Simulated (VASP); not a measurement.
# TiC (Khamrabaevite) under strain, part 3 of 5

How does the pressure of TiC (Khamrabaevite) answer to a change of volume? The bands are shown for each cell. All runs use PBE. Left out of this account: at least 1 further run (fields: a reference on another mesh). The start is a cell from a database of measured crystal structures.

VASP 6.6.1; PBE; plane waves and PAW (Ti_sv, C).

So far, pressure (GPa): step 2 (bands, cell as listed) 1.09; step 3 (cell volume +4.0 %) -8.10.

**4. Bands, volume times 1.08**

The cell is expanded evenly, with fractional positions held.

INCAR reads:

```
SYSTEM = TiC
PREC = Accurate
ENCUT = 520
EDIFF = 1E-06
NELM = 100
ISMEAR = -1
SIGMA = 0.05
LREAL = .FALSE.
ALGO = Normal
GGA = PE
NBANDS = 20
LASPH = .TRUE.
LORBIT = 11
LWAVE = .FALSE.
LCHARG = .FALSE.
KPAR = 2
```

POSCAR reads:

```
TiC
1.0
    0.0000000000      2.2202327692      2.2202327692
    2.2202327692      0.0000000000      2.2202327692
    2.2202327692      2.2202327692      0.0000000000
Ti C
1 1
Direct
    0.0000000000      0.0000000000      0.0000000000
    0.5000000000      0.5000000000      0.5000000000
```

KPOINTS reads:

```
Automatic mesh
0
Gamma
15 15 15
0 0 0
```

KPOINTS_OPT reads:

```
Line mode
16
Line-mode
Reciprocal
  0.00000000   0.00000000   0.00000000 GAMMA
  0.50000000   0.00000000   0.50000000 X

  0.50000000   0.00000000   0.50000000 X
  0.50000000   0.25000000   0.75000000 W

  0.50000000   0.25000000   0.75000000 W
  0.37500000   0.37500000   0.75000000 K

  0.37500000   0.37500000   0.75000000 K
  0.00000000   0.00000000   0.00000000 GAMMA

  0.00000000   0.00000000   0.00000000 GAMMA
  0.50000000   0.50000000   0.50000000 L

  0.50000000   0.50000000   0.50000000 L
  0.62500000   0.25000000   0.62500000 U

  0.62500000   0.25000000   0.62500000 U
  0.50000000   0.25000000   0.75000000 W

  0.50000000   0.25000000   0.75000000 W
  0.50000000   0.50000000   0.50000000 L

  0.50000000   0.50000000   0.50000000 L
  0.37500000   0.37500000   0.75000000 K

  0.62500000   0.25000000   0.62500000 U
  0.50000000   0.00000000   0.50000000 X
```

Potentials, in the order of the species: Ti_sv and C (PBE family, release 64).

The run is started by

```
$ mpirun -np 2 vasp_std
```

Output:

```text
[... set-up lines as in an earlier step ...]
 entering main loop
       N       E                     dE             d eps       ncg     rms          rms(c)
DAV:   1     0.125811822832E+03    0.12581E+03   -0.71577E+03  4832   0.935E+02
DAV:   2    -0.163369072111E+02   -0.14215E+03   -0.13077E+03  4948   0.272E+02
DAV:   3    -0.242534149929E+02   -0.79165E+01   -0.77624E+01  6028   0.640E+01
DAV:   4    -0.244356974872E+02   -0.18228E+00   -0.18192E+00  5640   0.925E+00
DAV:   5    -0.244390739778E+02   -0.33765E-02   -0.33764E-02  5592   0.119E+00    0.170E+01
DAV:   6    -0.195697551648E+02    0.48693E+01   -0.50098E+00  6272   0.417E+01    0.793E+00
DAV:   7    -0.187017658811E+02    0.86799E+00   -0.15193E+00  5704   0.174E+01    0.447E+00
DAV:   8    -0.186885342336E+02    0.13232E-01   -0.14045E-01  5648   0.235E+00    0.384E+00
DAV:   9    -0.186346528393E+02    0.53881E-01   -0.59709E-02  7276   0.404E+00    0.123E+00
DAV:  10    -0.186367692072E+02   -0.21164E-02   -0.21826E-02  5328   0.104E+00    0.877E-01
DAV:  11    -0.186359650265E+02    0.80418E-03   -0.82200E-04  5400   0.273E-01    0.735E-01
DAV:  12    -0.186314508176E+02    0.45142E-02   -0.53879E-03  5520   0.113E+00    0.141E-01
DAV:  13    -0.186315237753E+02   -0.72958E-04   -0.71963E-04  6180   0.264E-01    0.183E-01
DAV:  14    -0.186313668780E+02    0.15690E-03   -0.42292E-04  5204   0.191E-01    0.369E-02
DAV:  15    -0.186313663364E+02    0.54157E-06   -0.20966E-05  5408   0.391E-02    0.139E-02
DAV:  16    -0.186313651272E+02    0.12092E-05   -0.65808E-07  4596   0.671E-03    0.842E-03
DAV:  17    -0.186313645734E+02    0.55383E-06   -0.44437E-07  3508   0.626E-03
   1 F= -.18631365E+02 E0= -.18629797E+02  d E =-.313514E-02
 Start KPOINTS_OPT (optional k-point list driver)
k-point batch [1-120\160]
       N       E                     dE             ncg
DAV:   1    -0.763841762390E+04   -0.78566E+05     4824
DAV:   2    -0.240577428608E+05   -0.16419E+05     4940
DAV:   3    -0.249368335501E+05   -0.87909E+03     6032
DAV:   4    -0.249555619880E+05   -0.18728E+02     5528
DAV:   5    -0.249558228642E+05   -0.26088E+00     5716
DAV:   6    -0.249558273924E+05   -0.45282E-02     5692
DAV:   7    -0.249558274885E+05   -0.96111E-04     5780
DAV:   8    -0.249558274905E+05   -0.19997E-05     4572
DAV:   9    -0.249558274907E+05   -0.20399E-06     3516
k-point batch [121-160\160]
       N       E                     dE             ncg
DAV:   1     0.426915403228E+05   -0.30352E+05     1608
DAV:   2     0.373077333151E+05   -0.53838E+04     1696
DAV:   3     0.370247423180E+05   -0.28299E+03     1944
DAV:   4     0.370185740122E+05   -0.61683E+01     1904
DAV:   5     0.370184831738E+05   -0.90838E-01     1852
DAV:   6     0.370184818100E+05   -0.13638E-02     1960
DAV:   7     0.370184817829E+05   -0.27108E-04     1844
DAV:   8     0.370184817823E+05   -0.54903E-06     1568
```

Elapsed: 37 s, on 2 MPI ranks of Intel Xeon Platinum 8259CL at 2.50GHz (Skylake/Cascade Lake), shared host; peak memory 0.37 GiB; 71 s of CPU time.

OUTCAR, selected parts (step 4):

```text
  LATTYP: Found a face centered cubic cell.
 ALAT       =     4.4404655384

The static configuration has the point symmetry O_h .

 Found    120 irreducible k-points:

   ENCUT  =  520.0 eV  38.22 Ry    6.18 a.u.   5.84  5.84  5.84*2*pi/ulx,y,z

   NELECT =      16.0000    total number of electrons

 E-fermi :   8.5500

 k-point     1 :       0.0000    0.0000    0.0000
  band No.  band energies     occupation
      1     -48.2462      2.00000
      2     -24.3031      2.00000
      3     -24.3031      2.00000
      4     -24.3031      2.00000
      5      -3.4849      2.00000
      6       9.2198      0.00000
      7       9.2198      0.00000
      8       9.2198      0.00000
      9      10.1138      0.00000
     10      10.1138      0.00000
    ...

 k-point     2 :       0.0667    0.0000    0.0000
  band No.  band energies     occupation
      1     -48.2440      2.00000
      2     -24.3196      2.00000
      3     -24.3047      2.00000
      4     -24.3047      2.00000
      5      -3.3933      2.00000
      6       8.7634      0.02763
      7       8.9847      0.00033
      8       8.9847      0.00033
      9       9.5053      0.00000
     10       9.5053      0.00000
    ...

  Total       -2.1359979     -2.1359979     -2.1359979      0.0000000      0.0000000      0.0000000
  in kB     -156.3456766   -156.3456766   -156.3456766      0.0000000      0.0000000      0.0000000
  external PRESSURE =    -156.3456766 kB  Pullay stress =       0.0000000 kB

  energy-cutoff  :      520.00
  volume of cell :       21.89
      direct lattice vectors                 reciprocal lattice vectors
     0.000000000  2.220232769  2.220232769    -0.225201613  0.225201613  0.225201613
     2.220232769  0.000000000  2.220232769     0.225201613 -0.225201613  0.225201613
     2.220232769  2.220232769  0.000000000     0.225201613  0.225201613 -0.225201613

 POSITION                                       TOTAL-FORCE (eV/Angst)
 -----------------------------------------------------------------------------------
      0.00000      0.00000      0.00000         0.000000      0.000000     -0.000000
      2.22023      2.22023      2.22023         0.000000     -0.000000      0.000000
 -----------------------------------------------------------------------------------
    total drift:                                0.000000     -0.000000     -0.000000

  FREE ENERGIE OF THE ION-ELECTRON SYSTEM (eV)
  ---------------------------------------------------
  free  energy   TOTEN  =       -18.6313645734 eV

  energy  without entropy=      -18.6282294357  energy(sigma->0) =      -18.62979700

 total charge
# of ion       s       p       d       tot
------------------------------------------
    1        2.183   6.209   1.872  10.264
    2        0.888   1.461   0.000   2.349
--------------------------------------------------
tot          3.071   7.670   1.872  12.614

[... 4 parts as in an earlier step ...]

[... 6 further parts left out ...]
```

Numbers from this step:

- SCF cycles: 17
- free energy (TOTEN): -18.63 eV
- energy at zero smearing: -18.63 eV
- Fermi energy: 8.55 eV
- pressure: -15.63 GPa

Electronic bands along the path, in eV, zero at the Fermi level; # counts the bands kept in this run:

| point | #1 | #2 | #3 | #4 | #5 | #6 | #7 | #8 |
| --- | --- | --- | --- | --- | --- | --- | --- | --- |
| Γ | -12.03 | 0.67 | 0.67 | 0.67 | 1.56 | 1.56 | 1.59 | 1.59 |
| 0.47 of the way | -10.81 | -3.01 | -0.37 | -0.36 | -0.36 | 1.94 | 3.37 | 3.37 |
| X | -9.82 | -3.34 | -1.40 | -0.08 | -0.08 | 2.45 | 3.17 | 3.17 |
| 0.47 of the way | -9.61 | -3.30 | -2.18 | -1.40 | 1.03 | 3.13 | 3.17 | 3.53 |
| W | -9.31 | -2.98 | -2.98 | -2.53 | 2.55 | 2.55 | 3.17 | 4.52 |
| 0.47 of the way | -9.35 | -3.16 | -3.11 | -2.06 | 1.89 | 2.81 | 3.31 | 4.62 |
| K | -9.38 | -3.26 | -3.22 | -1.61 | 1.35 | 2.84 | 3.45 | 4.91 |
| 0.53 of the way | -10.56 | -2.91 | -1.91 | -1.69 | 1.38 | 2.33 | 3.25 | 3.87 |
| Γ | -12.03 | 0.67 | 0.67 | 0.67 | 1.56 | 1.56 | 1.59 | 1.59 |
| 0.47 of the way | -10.98 | -2.31 | -1.40 | -1.40 | 1.53 | 1.53 | 2.51 | 5.13 |
| L | -8.90 | -5.49 | -2.66 | -2.66 | 2.64 | 2.64 | 3.69 | 7.47 |
| 0.53 of the way | -9.09 | -4.70 | -2.82 | -2.29 | 2.23 | 2.64 | 3.46 | 5.86 |
| U | -9.38 | -3.26 | -3.22 | -1.61 | 1.35 | 2.84 | 3.45 | 4.91 |
| 0.47 of the way | -9.35 | -3.17 | -3.14 | -1.98 | 1.79 | 2.82 | 3.34 | 4.67 |
| W | -9.31 | -2.98 | -2.98 | -2.53 | 2.55 | 2.55 | 3.17 | 4.52 |
| 0.47 of the way | -9.13 | -4.46 | -2.82 | -2.28 | 2.37 | 2.49 | 3.41 | 5.64 |
| L | -8.90 | -5.49 | -2.66 | -2.66 | 2.64 | 2.64 | 3.69 | 7.47 |
| 0.53 of the way | -9.09 | -4.70 | -2.82 | -2.29 | 2.23 | 2.64 | 3.46 | 5.86 |
| K | -9.38 | -3.26 | -3.22 | -1.61 | 1.35 | 2.84 | 3.45 | 4.91 |
| jump to U | -9.38 | -3.26 | -3.22 | -1.61 | 1.35 | 2.84 | 3.45 | 4.91 |
| 0.47 of the way | -9.67 | -3.32 | -2.15 | -0.77 | 0.47 | 3.07 | 3.26 | 3.43 |
| X | -9.82 | -3.34 | -1.40 | -0.08 | -0.08 | 2.45 | 3.17 | 3.17 |

Of the projections kept (Ti, C), the largest for each band there, as a share of the weight inside these atoms' spheres; weight between the spheres isn't counted:

| point | #1 | #2 | #3 | #4 | #5 | #6 | #7 | #8 |
| --- | --- | --- | --- | --- | --- | --- | --- | --- |
| Γ | C 0.72 | Ti 1.00 | Ti 1.00 | Ti 1.00 | Ti 1.00 | Ti 1.00 | C 0.94 | C 0.94 |
| X | C 0.71 | C 0.62 | Ti 1.00 | C 0.81 | C 0.81 | Ti 1.00 | Ti 1.00 | Ti 1.00 |
| W | C 0.74 | Ti 0.55 | Ti 0.55 | Ti 0.54 | Ti 0.83 | Ti 0.83 | Ti 1.00 | Ti 0.90 |
| K | C 0.74 | Ti 0.60 | C 0.52 | Ti 0.54 | Ti 0.81 | Ti 1.00 | Ti 0.92 | Ti 0.89 |
| Γ | C 0.72 | Ti 1.00 | Ti 1.00 | Ti 1.00 | Ti 1.00 | Ti 1.00 | C 0.94 | C 0.94 |
| L | C 0.83 | Ti 0.59 | Ti 0.63 | Ti 0.63 | Ti 0.99 | Ti 0.99 | Ti 0.88 | Ti 0.64 |

The electronic bands as a text plot (rows in eV, shown from -8.0 to 1.6 only):

```
    1.4 |*              *    ** ***  *         *             *
    1.0 |*         *           *** **                         *
    0.6 |**                      ***
    0.2 | **      *                *                           *
   -0.2 |  *******              *   *                           *
   -0.6 | *  **   *             *   *                          *
   -1.0 |      *   *           *     *
   -1.4 |  *    **            **                              * *
   -1.8 |         *     **    **     **       ***            * *
   -2.2 |          **  *  *****        *    **   * ***     **
   -2.6 |   *       ***    **           *****     *  ******   *
   -3.0 |            *** **           *      ** *****      ***
   -3.4 |    ** *****   *    *                 *   *         ****
   -3.8 |      *         *             *      *     *
   -4.2 |                 ***                *              *
   -4.6 |                                            *     *
   -5.0 |                               *   *         *   *
   -5.4 |                                ***           ***
   -5.8 |
   -6.2 |
   -6.6 |
   -7.0 |
   -7.4 |
   -7.8 |
         Γ       X    W  K        Γ      L     U  W     L   K|U X
```

 The pressure is -15.63 GPa.

Of the bands kept, 4 cross the Fermi level on this path.

**5. Bands, sheared, principal strains -4.1, +1.4, +2.9 %**

The first cell is sheared at its own volume, which lowers its symmetry.

INCAR is that of step 4.

POSCAR reads:

```
TiC
1.0
    0.0578100000      2.2230470000      2.2007830000
    2.1662200000      0.0176430000      2.2409500000
    2.1070810000      2.2040760000      0.0767810000
Ti C
1 1
Direct
    0.0000000000      0.0000000000      0.0000000000
    0.5000000000      0.5000000000      0.5000000000
```

KPOINTS is that of step 4.

KPOINTS_OPT reads:

```
Line mode
16
Line-mode
Reciprocal
  0.00000000   0.50000000   0.00000000 X
  0.00000000   0.00000000   0.00000000 GAMMA

  0.00000000   0.00000000   0.00000000 GAMMA
 -0.50000000  -0.50000000  -0.50000000 Y

 -0.50000000   0.00000000  -0.50000000 L
  0.00000000   0.00000000   0.00000000 GAMMA

  0.00000000   0.00000000   0.00000000 GAMMA
  0.00000000   0.00000000   0.50000000 Z

  0.00000000   0.50000000   0.50000000 N
  0.00000000   0.00000000   0.00000000 GAMMA

  0.00000000   0.00000000   0.00000000 GAMMA
 -0.50000000  -0.50000000   0.00000000 M

 -0.50000000   0.00000000   0.00000000 R
  0.00000000   0.00000000   0.00000000 GAMMA
```

The run is started by

```
$ mpirun -np 2 vasp_std
```

Output:

```text
[... set-up lines as in an earlier step ...]
 entering main loop
       N       E                     dE             d eps       ncg     rms          rms(c)
DAV:   1     0.125329534810E+03    0.12533E+03   -0.71649E+03 68080   0.956E+02
DAV:   2    -0.163403522747E+02   -0.14167E+03   -0.13052E+03 69488   0.276E+02
DAV:   3    -0.240574213420E+02   -0.77171E+01   -0.75666E+01 83200   0.641E+01
DAV:   4    -0.242343634023E+02   -0.17694E+00   -0.17666E+00 78668   0.921E+00
DAV:   5    -0.242373770133E+02   -0.30136E-02   -0.30135E-02 78992   0.113E+00    0.184E+01
DAV:   6    -0.193524454368E+02    0.48849E+01   -0.47970E+00 91708   0.423E+01    0.721E+00
DAV:   7    -0.186816826772E+02    0.67076E+00   -0.12766E+00 80320   0.159E+01    0.499E+00
DAV:   8    -0.186506816865E+02    0.31001E-01   -0.11773E-01 87396   0.317E+00    0.298E+00
DAV:   9    -0.186485810843E+02    0.21006E-02   -0.49791E-02100460   0.262E+00    0.693E-01
DAV:  10    -0.186487176047E+02   -0.13652E-03   -0.70991E-03 71684   0.699E-01    0.653E-01
DAV:  11    -0.186463916430E+02    0.23260E-02   -0.22891E-03 75584   0.725E-01    0.289E-01
DAV:  12    -0.186460127958E+02    0.37885E-03   -0.32001E-04 91260   0.274E-01    0.802E-02
DAV:  13    -0.186459945366E+02    0.18259E-04   -0.56913E-05 69936   0.735E-02    0.137E-02
DAV:  14    -0.186459944460E+02    0.90603E-07   -0.39446E-06 78072   0.310E-02
   1 F= -.18645994E+02 E0= -.18644743E+02  d E =-.250218E-02
 Start KPOINTS_OPT (optional k-point list driver)
k-point batch [1-112\112]
       N       E                     dE             ncg
DAV:   1     0.307396909121E+05   -0.43284E+05     4528
DAV:   2     0.152554884205E+05   -0.15484E+05     4572
DAV:   3     0.143938337456E+05   -0.86165E+03     5540
DAV:   4     0.143742269217E+05   -0.19607E+02     4944
DAV:   5     0.143739408398E+05   -0.28608E+00     5064
DAV:   6     0.143739362718E+05   -0.45679E-02     5108
DAV:   7     0.143739361804E+05   -0.91436E-04     5160
DAV:   8     0.143739361786E+05   -0.17799E-05     3952
DAV:   9     0.143739361784E+05   -0.17749E-06     2932
```

The job ended after 3.5 min (2 MPI ranks; peak memory 2 GiB; 7 min of CPU time).

From OUTCAR (step 5):

```text
   k-points           NKPTS =   1688   k-points in BZ     NKDIM =   1688   number of bands    NBANDS=     20

   ENCUT  =  520.0 eV  38.22 Ry    6.18 a.u.   5.82  5.80  5.67*2*pi/ulx,y,z

   NELECT =      16.0000    total number of electrons

 E-fermi :   9.4638

 k-point     1 :       0.0000    0.0000    0.0000
  band No.  band energies     occupation
      1     -47.1282      2.00000
      2     -23.1805      2.00000
      3     -23.1669      2.00000
      4     -23.1038      2.00000
      5      -2.9713      2.00000
      6       9.8826      0.00046
      7      10.0080      0.00004
      8      10.5120      0.00000
      9      10.9030      0.00000
     10      11.0347      0.00000
    ...

  Total        1.6391297     -0.7583269     -0.2464061     -0.0157713     -0.3552686     -1.1561944
  in kB      129.5752894    -59.9467070    -19.4787187     -1.2467452    -28.0844353    -91.3986362
  external PRESSURE =      16.7166212 kB  Pullay stress =       0.0000000 kB

 POSITION                                       TOTAL-FORCE (eV/Angst)
 -----------------------------------------------------------------------------------
      0.00000      0.00000      0.00000        -0.000000      0.000000      0.000000
      2.16556      2.22238      2.25926         0.000000     -0.000000     -0.000000
 -----------------------------------------------------------------------------------
    total drift:                                0.000000     -0.000000     -0.000000

  FREE ENERGIE OF THE ION-ELECTRON SYSTEM (eV)
  ---------------------------------------------------
  free  energy   TOTEN  =       -18.6459944460 eV

  energy  without entropy=      -18.6434922685  energy(sigma->0) =      -18.64474336

[... 1 part as in an earlier step ...]

[... 14 further parts left out ...]
```

The path and its labels are those of the sheared lattice, so a letter need not mean the same point as in the unstrained cell.

This step gave:

```
SCF cycles              : 14
irreducible k-points    : 1688
symmetry operations     : 2
free energy (TOTEN)     : -18.65 eV
energy at zero smearing : -18.64 eV
Fermi energy            : 9.464 eV
pressure                : 1.672 GPa
```

The electronic bands at the labelled points (eV, zero at the Fermi level; # counts the bands kept in this run):

| point | #1 | #2 | #3 | #4 | #5 | #6 | #7 | #8 |
| --- | --- | --- | --- | --- | --- | --- | --- | --- |
| X | -9.04 | -5.88 | -3.06 | -2.54 | 2.71 | 2.98 | 4.07 | 7.85 |
| 0.53 of the way | -11.30 | -2.58 | -1.73 | -1.21 | 1.52 | 1.85 | 2.71 | 5.32 |
| Γ | -12.44 | 0.42 | 0.54 | 1.05 | 1.44 | 1.57 | 1.59 | 1.84 |
| 0.47 of the way | -11.32 | -2.66 | -1.61 | -1.21 | 1.58 | 1.85 | 2.71 | 5.30 |
| Y | -9.12 | -5.88 | -2.92 | -2.51 | 2.69 | 2.92 | 3.99 | 7.76 |
| jump to L | -10.20 | -3.65 | -1.61 | -0.27 | 0.47 | 2.69 | 3.40 | 3.59 |
| 0.47 of the way | -10.92 | -3.60 | -0.78 | -0.54 | 0.07 | 2.27 | 3.56 | 3.81 |
| Γ | -12.44 | 0.42 | 0.54 | 1.05 | 1.44 | 1.57 | 1.59 | 1.84 |
| 0.47 of the way | -11.23 | -2.27 | -1.83 | -1.57 | 1.48 | 1.67 | 2.72 | 5.45 |
| Z | -8.74 | -5.86 | -3.29 | -2.98 | 2.83 | 3.11 | 4.32 | 7.89 |
| jump to N | -10.09 | -3.16 | -1.69 | -0.36 | -0.14 | 2.68 | 3.48 | 3.57 |
| 0.47 of the way | -10.67 | -3.62 | -0.86 | -0.69 | -0.52 | 2.16 | 3.99 | 4.05 |
| Γ | -12.44 | 0.42 | 0.54 | 1.05 | 1.44 | 1.57 | 1.59 | 1.84 |
| 0.47 of the way | -11.13 | -3.23 | -0.60 | -0.31 | -0.22 | 2.10 | 3.56 | 3.61 |
| M | -10.15 | -3.55 | -1.62 | 0.00 | 0.04 | 2.65 | 3.35 | 3.63 |
| jump to R | -8.83 | -5.86 | -3.22 | -2.84 | 2.68 | 3.10 | 4.30 | 7.83 |
| 0.47 of the way | -10.92 | -2.95 | -2.11 | -1.80 | 1.69 | 1.96 | 2.91 | 5.91 |
| Γ | -12.44 | 0.42 | 0.54 | 1.05 | 1.44 | 1.57 | 1.59 | 1.84 |

Of the projections kept (Ti, C), the largest for each band there, as a share of the weight inside these atoms' spheres; weight between the spheres isn't counted:

| point | #1 | #2 | #3 | #4 | #5 | #6 | #7 | #8 |
| --- | --- | --- | --- | --- | --- | --- | --- | --- |
| X | C 0.80 | Ti 0.60 | Ti 0.64 | Ti 0.63 | Ti 0.98 | Ti 0.99 | Ti 0.88 | Ti 0.63 |
| Γ | C 0.69 | Ti 1.00 | Ti 1.00 | Ti 1.00 | C 0.92 | Ti 1.00 | C 0.95 | Ti 1.00 |
| Y | C 0.80 | Ti 0.60 | Ti 0.64 | Ti 0.63 | Ti 0.98 | Ti 0.98 | Ti 0.88 | Ti 0.63 |
| L | C 0.69 | C 0.60 | Ti 1.00 | C 0.78 | C 0.82 | Ti 1.00 | Ti 1.00 | Ti 1.00 |
| Γ | C 0.69 | Ti 1.00 | Ti 1.00 | Ti 1.00 | C 0.92 | Ti 1.00 | C 0.95 | Ti 1.00 |
| Z | C 0.81 | Ti 0.59 | Ti 0.63 | Ti 0.63 | Ti 0.99 | Ti 0.98 | Ti 0.87 | Ti 0.57 |

The electronic bands as a text plot (rows in eV, shown from -8.0 to 2.0 only):

```
    1.8 |   ** *** **         ***   *        *******        **  *
    1.3 |    *******            *  *                         ** *
    0.9 |     *****            ****            ***            ***
    0.5 |       *       **    ****            * ***             *
    0.1 |     ** **       *****  *           * *  ***  ***     *
   -0.3 |         *     *** **    *     *** * *    *****       *
   -0.7 |    **    *       ** *   *      *****    *  *        *
   -1.2 |         **      *        *      **          *       *
   -1.6 |   **      *   **         *    **    *        ***   *
   -2.0 |  ***     ***              *              *        **
   -2.4 |***         ***     *       *                     ***
   -2.8 | *           **            ****     *      *     **
   -3.2 |*  *       *       *         ***   *             *
   -3.6 |               *  *             ***         * ***  *
   -4.1 |  *             **          *                *
   -4.5 |            *                                     *
   -4.9 |                             *
   -5.3 | *           *                                   *
   -5.7 |*             *               *
   -6.1 |
   -6.5 |
   -7.0 |
   -7.4 |
   -7.8 |
         X      Γ     Y|L       Γ     Z|N       Γ       M|R     Γ
```

 The pressure is 1.67 GPa, and the symmetry operations fall from 48 to 2.

[end of part 3 of 5]

[Lines on the potential files, build, host, timing and source positions are cut from VASP's logs without a mark.]

[Logs are printed without paths, hosts, clocks, repeated set-up lines and the standing remarks that a program may print on its own settings, such as how far it seeks lower states.]

[Hosts, paths, dates, database ids (printed as entryN), source tags and the programs' standing remarks are cut or masked in the printed files.]

[A measured line is paired with the nearest computed mode of its activity, which favours agreement.]

[In band tables of VASP the shares of atoms and orbitals are scaled to a sum of 1 inside the atoms' spheres.]
